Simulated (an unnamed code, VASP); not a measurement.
# Cross-check of TiMn3P between VASP and the unnamed code, part 2 of 2

One calculation is typed for both programs; each brings its own data sets. How far apart do they land? The two relaxations start from unlike cells of this crystal (the structure described is the unnamed code's start), so only their ends are compared.

VASP 6.6.1 and the unnamed code.

So far: The starting structure; the unnamed code: relaxation of cell and atoms, revPBE.

The structure was built from a prototype and need not be the compound's stable phase.

### 3. VASP: relaxation of cell and atoms, revPBE

Level of this step: revPBE, spin-polarised from a ferrimagnetic start; plane waves and PAW (Mn_pv, Ti_sv, P) (VASP).

Its own start cell and the same functional, mesh and smearing now go to VASP, with its own data sets.

Lines of VASP's logs that name or quote its potential files are left out.

Input file INCAR:

```
SYSTEM = TiMn3P
PREC = Accurate
ENCUT = 500
EDIFF = 1E-07
NELM = 200
ISMEAR = -1
SIGMA = 0.05
LREAL = .FALSE.
ALGO = Normal
GGA = RE
NBANDS = 41
ISPIN = 2
MAGMOM = 2.63 2.63 2.63 -1.45 -0.09
LASPH = .TRUE.
LMAXMIX = 4
LORBIT = 11
LWAVE = .FALSE.
LCHARG = .FALSE.
ISIF = 3
IBRION = 2
NSW = 80
EDIFFG = -0.005
GGA_COMPAT = .FALSE.
NELMIN = 4
KPAR = 2
```

Input file POSCAR:

```
TiMn3P
1.0
    4.3118210977      0.0000000000      0.0000000000
    0.0000000000      4.3118210977      0.0000000000
    0.0000000000      0.0000000000      4.3118210977
Mn Ti P
3 1 1
Direct
    0.5000000000      0.5000000000      0.0000000000
    0.5000000000      0.0000000000      0.5000000000
    0.0000000000      0.5000000000      0.5000000000
    0.0000000000      0.0000000000      0.0000000000
    0.5000000000      0.5000000000      0.5000000000
```

Input file KPOINTS:

```
Automatic mesh
0
Gamma
5 5 5
0 0 0
```

The projector-augmented-wave data sets are Mn_pv, Ti_sv and P (PBE family, release 64).

Command:

```sh
$ mpirun -np 2 vasp_std
```

Numbers of over 12 decimals in the logs are rounded to 6 here.

The log of the run:

```text
[banner, memory and clock lines left out]
running    2 mpi-ranks, on    1 nodes
 distrk:  each k-point on    1 cores,    2 groups
 distr:  one band on    1 cores,    1 groups

 POSCAR found type information on POSCAR MnTiP
 POSCAR found :  3 types and       5 ions
|                                                                             |
|               ----> ADVICE to this user running VASP <----                  |
|                                                                             |
|     You enforced a specific xc type in the INCAR file but a different       |
|     [... a line on the potential file left out ...]
|     I HOPE YOU KNOW WHAT YOU ARE DOING!                                     |
|                                                                             |

 LDA part: xc-table for (Slater+PW92), standard interpolation
 POSCAR, INCAR and KPOINTS ok, starting setup
 FFT: planning ... GRIDC
 FFT: planning ... GRID_SOFT
 FFT: planning ... GRID
 WAVECAR not read
 entering main loop
       N       E                     dE             d eps       ncg     rms          rms(c)
DAV:   1     0.679787188934E+03    0.67979E+03   -0.29133E+04  1640   0.161E+03
DAV:   2     0.832293399537E+01   -0.67146E+03   -0.64729E+03  1657   0.494E+02
DAV:   3    -0.417749883386E+02   -0.50098E+02   -0.48172E+02  2042   0.145E+02
DAV:   4    -0.438688444257E+02   -0.20939E+01   -0.20701E+01  2168   0.246E+01
DAV:   5    -0.439183661553E+02   -0.49522E-01   -0.49492E-01  2090   0.376E+00    0.241E+01
DAV:   6    -0.378055669867E+02    0.61128E+01   -0.44863E+01  2000   0.483E+01    0.123E+01
DAV:   7    -0.387100643262E+02   -0.90450E+00   -0.88067E+00  1927   0.190E+01    0.154E+01
DAV:   8    -0.378217496640E+02    0.88831E+00   -0.43102E+00  2162   0.972E+00    0.550E+00
DAV:   9    -0.379176242810E+02   -0.95875E-01   -0.38785E-01  1873   0.305E+00    0.408E+00
DAV:  10    -0.380347567537E+02   -0.11713E+00   -0.30821E-01  1976   0.281E+00    0.221E+00
DAV:  11    -0.380354588353E+02   -0.70208E-03   -0.35432E-02  1890   0.133E+00    0.127E+00
DAV:  12    -0.380305244548E+02    0.49344E-02   -0.10867E-02  2093   0.583E-01    0.453E-01
DAV:  13    -0.380311384662E+02   -0.61401E-03   -0.13725E-03  1822   0.220E-01    0.137E-01
DAV:  14    -0.380312426801E+02   -0.10421E-03   -0.21048E-04  1830   0.759E-02    0.734E-02
DAV:  15    -0.380312529286E+02   -0.10249E-04   -0.78468E-05  1969   0.597E-02    0.259E-02
DAV:  16    -0.380312488381E+02    0.40905E-05   -0.11267E-05  1981   0.178E-02    0.192E-02
DAV:  17    -0.380312513920E+02   -0.25539E-05   -0.30423E-06  1826   0.115E-02    0.651E-03
DAV:  18    -0.380312514234E+02   -0.31459E-07   -0.12761E-06  1674   0.532E-03    0.394E-03
DAV:  19    -0.380312514201E+02    0.33051E-08   -0.14051E-07  1192   0.228E-03
   1 F= -.38031251E+02 E0= -.38019533E+02  d E =-.380313E+02  mag=     6.6633
 curvature:   0.00 expect dE= 0.000E+00 dE for cont linesearch  0.000E+00
 trial: gam= 0.00000 g(F)=  0.000E+00 g(S)=  0.194E-04 ort = 0.000E+00 (trialstep = 0.100E+01)
 search vector abs. value=  0.194E-04
 bond charge predicted
       N       E                     dE             d eps       ncg     rms          rms(c)
DAV:   1    -0.380319882052E+02   -0.73678E-03   -0.10151E-02  1705   0.921E-01    0.261E-01
DAV:   2    -0.380327836196E+02   -0.79541E-03   -0.95341E-03  1882   0.737E-01    0.483E-01
DAV:   3    -0.380313110295E+02    0.14726E-02   -0.38736E-03  2089   0.462E-01    0.129E-01
DAV:   4    -0.380312588402E+02    0.52189E-04   -0.18887E-04  1843   0.871E-02    0.335E-02
DAV:   5    -0.380312565816E+02    0.22586E-05   -0.25052E-05  1995   0.258E-02    0.183E-02
DAV:   6    -0.380312559424E+02    0.63913E-06   -0.72489E-06  2245   0.131E-02    0.793E-03
DAV:   7    -0.380312568458E+02   -0.90333E-06   -0.13458E-06  2458   0.539E-03    0.652E-03
DAV:   8    -0.380312571278E+02   -0.28202E-06   -0.63810E-07  1804   0.401E-03    0.209E-03
DAV:   9    -0.380312571713E+02   -0.43558E-07   -0.71986E-08  1273   0.128E-03
   2 F= -.38031257E+02 E0= -.38019536E+02  d E =-.575121E-05  mag=     6.6607
 trial-energy change:   -0.000006  1 .order   -0.000007   -0.000019    0.000006
 step:   0.7171(harm=  0.7582)  dis= 0.00000  next Energy=   -38.031258 (dE=-0.665E-05)
 reached required accuracy - stopping structural energy minimisation
```

Hardware: 2 MPI ranks of Intel Xeon at 2.80GHz (Skylake/Cascade Lake), shared host.

Parts of OUTCAR (step 3):

```text
ion  position               nearest neighbor table
   1  0.500  0.500  0.000-   5 2.16   5 2.16   2 3.05   2 3.05   3 3.05   3 3.05   2 3.05   2 3.05
                             3 3.05   3 3.05
   2  0.500  0.000  0.500-   5 2.16   5 2.16   1 3.05   1 3.05   1 3.05   3 3.05   3 3.05   1 3.05
                             3 3.05   3 3.05
   3  0.000  0.500  0.500-   5 2.16   5 2.16   1 3.05   1 3.05   2 3.05   1 3.05   2 3.05   2 3.05
                             1 3.05   2 3.05
   4  0.000  0.000  0.000-
   5  0.500  0.500  0.500-   1 2.16   2 2.16   3 2.16   1 2.16   2 2.16   3 2.16

  LATTYP: Found a simple cubic cell.
 ALAT       =     4.3118210977

 Subroutine GETGRP returns: Found 48 space group operations
 (whereof 48 operations were pure point group operations)

The static configuration has the point symmetry O_h .

 Found     10 irreducible k-points:

   k-points           NKPTS =     10   k-points in BZ     NKDIM =     10   number of bands    NBANDS=     41

   dimension x,y,z NGX =    32 NGY =   32 NGZ =   32
   dimension x,y,z NGXF=    64 NGYF=   64 NGZF=   64

   ENCUT  =  500.0 eV  36.75 Ry    6.06 a.u.   7.86  7.86  7.86*2*pi/ulx,y,z

   NELECT =      56.0000    total number of electrons

 k-points in reciprocal lattice and weights: Automatic mesh
   0.00000000  0.00000000  0.00000000       0.008
   0.20000000  0.00000000  0.00000000       0.048
   0.40000000  0.00000000  0.00000000       0.048
   0.20000000  0.20000000  0.00000000       0.096
   0.40000000  0.20000000  0.00000000       0.192
   0.40000000  0.40000000  0.00000000       0.096
   0.20000000  0.20000000  0.20000000       0.064
   0.40000000  0.20000000  0.20000000       0.192
   0.40000000  0.40000000  0.20000000       0.192
   0.40000000  0.40000000  0.40000000       0.064

 average (electrostatic) potential at core
       1 -67.2615       2 -67.2615       3 -67.2615       4 -74.1792       5 -81.4835

 E-fermi :   7.3470

 spin component 1
 k-point     1 :       0.0000    0.0000    0.0000
  band No.  band energies     occupation
    ...
     28       5.6841      1.00000
     29       6.4477      1.00000
     30       6.4986      1.00000
     31       6.4986      1.00000
     32       6.4986      1.00000
     33       8.5418      0.00000
     34       8.5418      0.00000
     35       9.6346      0.00000
     36       9.6346      0.00000
     37       9.6346      0.00000
    ...

 k-point     2 :       0.2000    0.0000    0.0000
  band No.  band energies     occupation
    ...
     28       5.8111      1.00000
     29       6.3358      1.00000
     30       6.4988      1.00000
     31       6.7431      0.99999
     32       6.7431      0.99999
     33       8.5391      0.00000
     34       8.7872      0.00000
     35       9.3858      0.00000
     36       9.3858      0.00000
     37       9.6163      0.00000
    ...

 k-point     3 :       0.4000    0.0000    0.0000
  band No.  band energies     occupation
    ...
     28       5.8548      1.00000
     29       6.0584      1.00000
     30       6.4992      1.00000
     31       7.1835      0.96344
     32       7.1835      0.96344
     33       8.5335      0.00000
     34       9.0984      0.00000
     35       9.0984      0.00000
     36       9.1199      0.00000
     37       9.5876      0.00000
    ...

 k-point     4 :       0.2000    0.2000    0.0000
  band No.  band energies     occupation
    ...
     28       5.8374      1.00000
     29       6.2285      1.00000
     30       6.3392      1.00000
     31       6.9198      0.99981
     32       7.1148      0.99049
     33       8.5697      0.00000
     34       8.9874      0.00000
     35       9.1201      0.00000
     36       9.3210      0.00000
     37       9.3742      0.00000
    ...

 k-point     5 :       0.4000    0.2000    0.0000
  band No.  band energies     occupation
    ...
     27       5.8903      1.00000
     28       5.9410      1.00000
     29       6.0018      1.00000
     30       6.2314      1.00000
     31       7.0996      0.99297
     32       7.5944      0.00705
     33       8.3817      0.00000
     34       8.8173      0.00000
     35       9.0434      0.00000
     36       9.2103      0.00000
    ...

 k-point     6 :       0.4000    0.4000    0.0000
  band No.  band energies     occupation
    ...
     27       5.8099      1.00000
     28       5.9184      1.00000
     29       6.0868      1.00000
     30       6.1057      1.00000
     31       7.0482      0.99747
     32       7.6149      0.00469
     33       8.2007      0.00000
     34       8.5340      0.00000
     35       8.7911      0.00000
     36       8.9211      0.00000
    ...

  Total        0.0082622      0.0082622      0.0082622      0.0000000     -0.0000000     -0.0000000
  in kB        0.1652536      0.1652536      0.1652536      0.0000000     -0.0000000     -0.0000000
  external PRESSURE =       0.1652536 kB  Pullay stress =       0.0000000 kB

  energy-cutoff  :      500.00
  volume of cell :       80.10
      direct lattice vectors                 reciprocal lattice vectors
     4.310743342  0.000000000  0.000000000     0.231978552  0.000000000 -0.000000000
    -0.000000000  4.310743342 -0.000000000     0.000000000  0.231978552 -0.000000000
     0.000000000  0.000000000  4.310743342    -0.000000000  0.000000000  0.231978552

 POSITION                                       TOTAL-FORCE (eV/Angst)
 -----------------------------------------------------------------------------------
      2.15537      2.15537     -0.00000        -0.000000     -0.000000      0.000000
      2.15537      0.00000      2.15537        -0.000000      0.000000      0.000000
     -0.00000      2.15537      2.15537         0.000000      0.000000      0.000000
      0.00000      0.00000      0.00000        -0.000000     -0.000000      0.000000
      2.15537      2.15537      2.15537         0.000000     -0.000000      0.000000
 -----------------------------------------------------------------------------------
    total drift:                                0.000000     -0.000000     -0.000000

  FREE ENERGIE OF THE ION-ELECTRON SYSTEM (eV)
  ---------------------------------------------------
  free  energy   TOTEN  =       -38.0312571713 eV

  energy  without entropy=      -38.0078152864  energy(sigma->0) =      -38.01953623

 reached required accuracy - stopping structural energy minimisation

 total charge
# of ion       s       p       d       tot
------------------------------------------
    1        0.298   6.279   5.134  11.712
    2        0.298   6.279   5.134  11.712
    3        0.298   6.279   5.134  11.712
    4        2.168   6.074   1.742   9.984
    5        1.037   1.648   0.000   2.685
--------------------------------------------------
tot          4.100  26.559  17.144  47.803

 magnetization (x)
# of ion       s       p       d       tot
------------------------------------------
    1        0.016   0.000   2.826   2.842
    2        0.016   0.000   2.826   2.842
    3        0.016   0.000   2.826   2.842
    4       -0.045  -0.038  -1.242  -1.326
    5       -0.024  -0.100   0.000  -0.125
--------------------------------------------------
tot         -0.021  -0.137   7.235   7.077

[... 6 further parts left out ...]
```

The magnetic state follows from one typed start and may not be the lowest.

### 4. Differences

Known differences besides the potentials themselves: VASP starts from the moments at which the unnamed code ended; the data sets hold 62 valence electrons in the unnamed code (on its default PAW (the set named soft_2) files) and 56 in VASP; the cutoff is 420 eV in the unnamed code and 500 eV in VASP; the unnamed code makes its cores anew for this functional, VASP keeps those of its PBE data sets; the unnamed code adds a Pulay correction to the stress that steers its cell, VASP none; site moments are counted in spheres of each program's own size. Total energies have different zeros and are not compared.

Compared:

```csv
quantity,unnamed code,VASP,difference
volume (Å³),80.17,80.10,+0.08 %
"edge a after relaxation, in the typed setting (Å)",4.312,4.311,+0.03 %
total moment (μB),6.66,6.66,0.00
moment on Mn1 (μB),2.62,2.84,-0.22
moment on Mn2 (μB),2.62,2.84,-0.22
moment on Mn3 (μB),2.62,2.84,-0.22
moment on Ti4 (μB),-1.45,-1.33,-0.12
moment on P5 (μB),-0.09,-0.12,+0.03
```

### 5. Summary of results

```json
{
 "difference in volume (relaxation of cell and atoms, revPBE)": "0.076 %"
}
```

The difference in volume is 0.076 % (relaxation of cell and atoms, revPBE), within the 1.2 % picked in this series as the mark of a large difference, as far as the stopping tolerances let one tell. The data sets hold unlike numbers of valence electrons (62 in the unnamed code and 56 in VASP), so part of the differences may come from the potentials. Such differences can come from data sets, numerical settings and the points named under the comparisons, not from the functional's error against experiment.

[Lines on the potential files, build, host, timing and source positions are cut from VASP's logs without a mark.]

[Logs are printed without paths, hosts, clocks, repeated set-up lines and the standing remarks that a program may print on its own settings, such as how far it seeks lower states.]

[Hosts, paths, dates, database ids (printed as entryN), source tags and the programs' standing remarks are cut or masked in the printed files.]

[VASP runs that did not converge can be left out without a line of their own.]
